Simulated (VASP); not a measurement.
# FeClO (Pmmn) in VASP: single point with r2SCAN

Aim: the single point of FeClO with r2SCAN.

Program: VASP 6.6.1. These are calculated values, not measurements. Logs are shortened: lines on timing, memory, paths and dates and some standing lists are left out, and cuts for length are marked.

## Step 1: The cell of the first run

The structure is orthorhombic, space group Pmmn (No. 59). Conventional cell: a = 3.320 Å, b = 3.773 Å, c = 7.696 Å, α = 90.00°, β = 90.00°, γ = 90.00°. Fe (site symmetry mm2) has 4 O at 1.89 to 2.16 Å and 2 Cl at 2.31 Å within 2.5 Å. O (site symmetry mm2) has 4 Fe at 1.89 to 2.16 Å within 2.5 Å. Cl (site symmetry mm2) has 2 Fe at 2.31 Å and 5 O at 2.99 to 3.04 Å within 3.1 Å.

## Step 2: Single point, r2SCAN, collinear spin, antiferromagnetic start

POSCAR

```
FeClO
1.0
    3.7727013900      0.0000000000      0.0000000000
    0.0000000000      3.3199772200      0.0000000000
    0.0000000000      0.0000000000      7.6963108300
Fe O Cl
2 2 2
Direct
    0.0000000000      0.5000000000      0.0970000000
    0.5000000000      0.0000000000      0.9030000000
    0.0000000000      0.0000000000      0.9170000000
    0.5000000000      0.5000000000      0.0830000000
    0.0000000000      0.0000000000      0.3050000000
    0.5000000000      0.5000000000      0.6950000000
```

INCAR.step1

```
PREC = Accurate
ENCUT = 520
ISMEAR = -1
SIGMA = 0.1
LREAL = F
LASPH = T
NELM = 150
ISPIN = 2
MAGMOM = 4 -4 0 0 0 0
LMAXMIX = 4
NBANDS = 34
GGA = PE
ALGO = Normal
EDIFF = 1E-4
LWAVE = T
LCHARG = F
```

INCAR.step2

```
PREC = Accurate
ENCUT = 520
EDIFF = 1E-6
ISMEAR = -1
SIGMA = 0.1
LREAL = F
LASPH = T
NELM = 150
ALGO = Normal
ISIF = 2
LWAVE = F
LCHARG = T
ISPIN = 2
MAGMOM = 4 -4 0 0 0 0
LORBIT = 11
LMAXMIX = 4
METAGGA = R2SCAN
LMIXTAU = T
LELF = T
LVHAR = T
NBANDS = 34
ISTART = 1
```

KPOINTS

```
regular mesh
0
Gamma
  6 6 3
```

Potentials or basis: VASP PAW PBE potentials, release 64 (Fe, O, Cl).

On the command line:

```sh
$ cat potpaw_PBE.64/Fe/POTCAR potpaw_PBE.64/O/POTCAR potpaw_PBE.64/Cl/POTCAR > POTCAR
$ cp INCAR.step1 INCAR
$ mpirun -np 1 vasp_std > vasp.out
$ cp INCAR.step2 INCAR
$ mpirun -np 1 vasp_std > vasp.out
```

OUTCAR:

```text
PREC = Accurate
   ENCUT = 520
   EDIFF = 1E-6
   ISMEAR = -1
   LREAL = F
   LASPH = T
   NELM = 150
   ISIF = 2
   ISPIN = 2
   LORBIT = 11
   METAGGA = R2SCAN
   ISTART = 1

 ion  position               nearest neighbor table
   1  0.000  0.500  0.097-   4 1.89   4 1.89   3 2.16   3 2.16   5 2.31   5 2.31   2 2.92   2 2.92
                             2 2.92   2 2.92
   2  0.500  0.000  0.903-   3 1.89   3 1.89   4 2.16   4 2.16   6 2.31   6 2.31   1 2.92   1 2.92
                             1 2.92   1 2.92
   3  0.000  0.000  0.917-   2 1.89   2 1.89   1 2.16   1 2.16
   4  0.500  0.500  0.083-   1 1.89   1 1.89   2 2.16   2 2.16
   5  0.000  0.000  0.305-   1 2.31   1 2.31
   6  0.500  0.500  0.695-   2 2.31   2 2.31

  LATTYP: Found a simple orthorhombic cell.
 ALAT       =     3.3199772200
 B/A-ratio  =     1.1363636375
 C/A-ratio  =     2.3181818187

  Lattice vectors:

 A1 = (   0.0000000000,  -3.3199772200,   0.0000000000)
 A2 = (   3.7727013900,   0.0000000000,   0.0000000000)
 A3 = (   0.0000000000,   0.0000000000,   7.6963108300)

Analysis of symmetry for initial positions (statically):
=====================================================================
 Subroutine PRICEL returns:
 Original cell was already a primitive cell.

 Routine SETGRP: Setting up the symmetry group for a
 simple orthorhombic supercell.

 Subroutine GETGRP returns: Found  8 space group operations
 (whereof  4 operations were pure point group operations)
 out of a pool of  8 trial point group operations.

The static configuration has the point symmetry C_2v.
 The point group associated with its full space group is D_2h.

Analysis of symmetry for dynamics (positions and initial velocities):
=====================================================================
 Subroutine PRICEL returns:
 Original cell was already a primitive cell.

 Routine SETGRP: Setting up the symmetry group for a
 simple orthorhombic supercell.

 Subroutine GETGRP returns: Found  8 space group operations
 (whereof  4 operations were pure point group operations)
 out of a pool of  8 trial point group operations.

The dynamic configuration has the point symmetry C_2v.
 The point group associated with its full space group is D_2h.

Analysis of structural, dynamic, and magnetic symmetry:
=====================================================================
 Subroutine PRICEL returns:
 Original cell was already a primitive cell.

 Routine SETGRP: Setting up the symmetry group for a
 simple orthorhombic supercell.

 Subroutine GETGRP returns: Found  8 space group operations
[... 150 lines left out ...]

 number of electron      42.0000006 magnetization       0.0000000

 Free energy of the ion-electron system (eV)
  ---------------------------------------------------
  ext. energy  EPLUGINS =         0.00000000
  ---------------------------------------------------
  free energy    TOTEN  =       -60.02253402 eV

  energy without entropy =      -59.95599176  energy(sigma->0) =      -59.98926289

 E-fermi :   2.2758     XC(G=0): -10.1190

 val. band max:        2.2613162445   @ k =   0.5000   0.3333   0.3333
 cond. band min:       2.2967571467   @ k =   0.5000   0.5000   0.0000
 fundamental gap:      0.0354409022
 Fermi energy:         2.2758286690

 spin component 1

 k-point     1 :       0.0000    0.0000    0.0000
  band No.  band energies     occupation
      1     -18.4129      1.00000
      2     -17.3771      1.00000
      3     -13.7988      1.00000
      4     -13.3847      1.00000
      5      -4.4620      1.00000
      6      -4.3200      1.00000
[... 853 lines left out ...]
     32      13.1657      0.00000
     33      13.4320      0.00000

 [... further k-points ...]

 spin component 2

 k-point     1 :       0.0000    0.0000    0.0000
  band No.  band energies     occupation
      1     -18.4129      1.00000
      2     -17.3771      1.00000
      3     -13.7988      1.00000
      4     -13.3847      1.00000
      5      -4.4620      1.00000
      6      -4.3200      1.00000
[... 853 lines left out ...]
     32      13.1657      0.00000
     33      13.4320      0.00000

 [... further k-points ...]

 [bands above 33 left out]

------------------------ aborting loop because EDIFF is reached ----------------------------------------

  FORCE on cell =-STRESS in cart. coord.  units (eV):
  Direction    XX          YY          ZZ          XY          YZ          ZX
  --------------------------------------------------------------------------------------
  -------------------------------------------------------------------------------------
  Total        6.7510515      2.5643986      4.2941623      0.0000000      0.0000000      0.0000000
  in kB      112.2049114     42.6212305     71.3705274      0.0000000      0.0000000      0.0000000
  external PRESSURE =      75.3988897 kB  Pullay stress =       0.0000000 kB

 VOLUME and BASIS-vectors are now :
 -----------------------------------------------------------------------------
  energy-cutoff  :      520.00
  volume of cell :       96.40
      direct lattice vectors                 reciprocal lattice vectors
     3.772701390  0.000000000  0.000000000     0.265062059  0.000000000  0.000000000
     0.000000000  3.319977220  0.000000000     0.000000000  0.301206886  0.000000000
     0.000000000  0.000000000  7.696310830     0.000000000  0.000000000  0.129932382

 POSITION                                       TOTAL-FORCE (eV/Angst)
 -----------------------------------------------------------------------------------
      0.00000      1.65999      0.74654         0.000000      0.000000      0.591758
      1.88635      0.00000      6.94977         0.000000      0.000000     -0.591758
      0.00000      0.00000      7.05752         0.000000      0.000000      1.424697
      1.88635      1.65999      0.63879         0.000000      0.000000     -1.424697
      0.00000      0.00000      2.34737         0.000000      0.000000      1.154662
      1.88635      1.65999      5.34894         0.000000      0.000000     -1.154662
 -----------------------------------------------------------------------------------
    total drift:                                0.000000      0.000000      0.000000

  FREE ENERGIE OF THE ION-ELECTRON SYSTEM (eV)
  ---------------------------------------------------
  free  energy   TOTEN  =       -60.0225340196 eV

  energy  without entropy=      -59.9559917648  energy(sigma->0) =      -59.98926289

 total charge

# of ion       s       p       d       tot
------------------------------------------
    1        0.388   0.573   5.872   6.833
    2        0.388   0.573   5.872   6.833
    3        1.576   3.488   0.000   5.064
    4        1.576   3.488   0.000   5.064
    5        1.615   3.566   0.000   5.181
    6        1.615   3.566   0.000   5.181
--------------------------------------------------
tot          7.159  15.253  11.744  34.156

 magnetization (x)

# of ion       s       p       d       tot
------------------------------------------
    1        0.030   0.029   3.922   3.981
    2       -0.030  -0.029  -3.922  -3.981
    3       -0.008  -0.065   0.000  -0.073
    4        0.008   0.065   0.000   0.073
    5        0.013   0.224   0.000   0.237
    6       -0.013  -0.224   0.000  -0.237
--------------------------------------------------
tot          0.000   0.000  -0.000  -0.000
```

OUTCAR.step1:

```text
PREC = Accurate
   ENCUT = 520
   ISMEAR = -1
   LREAL = F
   LASPH = T
[... 1994 lines left out ...]
      0.00000      0.00000      7.05752         0.000000      0.000000      0.889541
      1.88635      1.65999      0.63879         0.000000      0.000000     -0.889541
      0.00000      0.00000      2.34737         0.000000      0.000000      0.721951
      1.88635      1.65999      5.34894         0.000000      0.000000     -0.721951
 -----------------------------------------------------------------------------------
    total drift:                                0.000000      0.000000      0.000000

  FREE ENERGIE OF THE ION-ELECTRON SYSTEM (eV)
  ---------------------------------------------------
  free  energy   TOTEN  =       -35.4460216903 eV

  energy  without entropy=      -35.2958690487  energy(sigma->0) =      -35.37094537
```

OSZICAR.step1:

```text
N       E                     dE             d eps       ncg     rms          rms(c)
DAV:   1     0.405675935526E+03    0.40568E+03   -0.18442E+04  4352   0.126E+03
DAV:   2     0.128486296004E+02   -0.39283E+03   -0.36223E+03  4474   0.321E+02
DAV:   3    -0.431639091965E+02   -0.56013E+02   -0.54085E+02  5360   0.139E+02
DAV:   4    -0.454103458749E+02   -0.22464E+01   -0.22337E+01  5440   0.308E+01
DAV:   5    -0.454876029022E+02   -0.77257E-01   -0.77202E-01  6032   0.561E+00    0.329E+01
DAV:   6    -0.425012510218E+02    0.29864E+01   -0.58394E+01  6004   0.106E+02    0.514E+01
DAV:   7    -0.358148489347E+02    0.66864E+01   -0.67885E+01  5674   0.106E+02    0.157E+01
DAV:   8    -0.354820030935E+02    0.33285E+00   -0.50225E+00  6720   0.248E+01    0.923E+00
DAV:   9    -0.356183367246E+02   -0.13633E+00   -0.15076E+00  6736   0.203E+01    0.552E+00
DAV:  10    -0.354767351005E+02    0.14160E+00   -0.52590E-01  6710   0.118E+01    0.210E+00
DAV:  11    -0.354481886733E+02    0.28546E-01   -0.92136E-02  6554   0.378E+00    0.836E-01
DAV:  12    -0.354461184557E+02    0.20702E-02   -0.18605E-02  6660   0.967E-01    0.462E-01
DAV:  13    -0.354462377513E+02   -0.11930E-03   -0.64155E-03  6204   0.977E-01    0.212E-01
DAV:  14    -0.354460707644E+02    0.16699E-03   -0.69378E-04  6396   0.328E-01    0.123E-01
DAV:  15    -0.354460216903E+02    0.49074E-04   -0.21502E-04  2840   0.164E-01
   1 F= -.35446022E+02 E0= -.35370945E+02  d E =-.150153E+00  mag=     0.0000
```

Wall time 6.9 min (1 thread of Intel Xeon 6975P-C (Granite Rapids), shared host); peak memory 0.36 GiB.

What came out:

```
Free energy                                           : -60.0225 eV
Pressure                                              : 7.5 GPa
Largest force                                         : 1.425 eV/Å
Band gap on the k mesh                                : 0.08 eV (least direct gap 0.24 eV)
Net moment                                            : 0.00 μB per cell
Site moments                                          : Fe +3.98, -3.98; O -0.07, +0.07; Cl +0.24, -0.24 μB
Valence electrons inside the program's atomic spheres : Fe 6.83; O 5.06; Cl 5.18
```

Forces in eV/Å, atoms in the order of the input:
```
Fe   0.000  0.000  0.592
Fe   0.000  0.000 -0.592
O    0.000  0.000  1.425
O    0.000  0.000 -1.425
Cl   0.000  0.000  1.155
Cl   0.000  0.000 -1.155
```

Caveat: the stress differs along the axes, from 4 to 11 GPa; the smearing spreads over this small gap; the PAW data sets were made with another functional, which shifts forces and pressure a little. A k mesh can miss the band edges.

The gap in the log of VASP goes by the Fermi energy; the results here count the filled bands.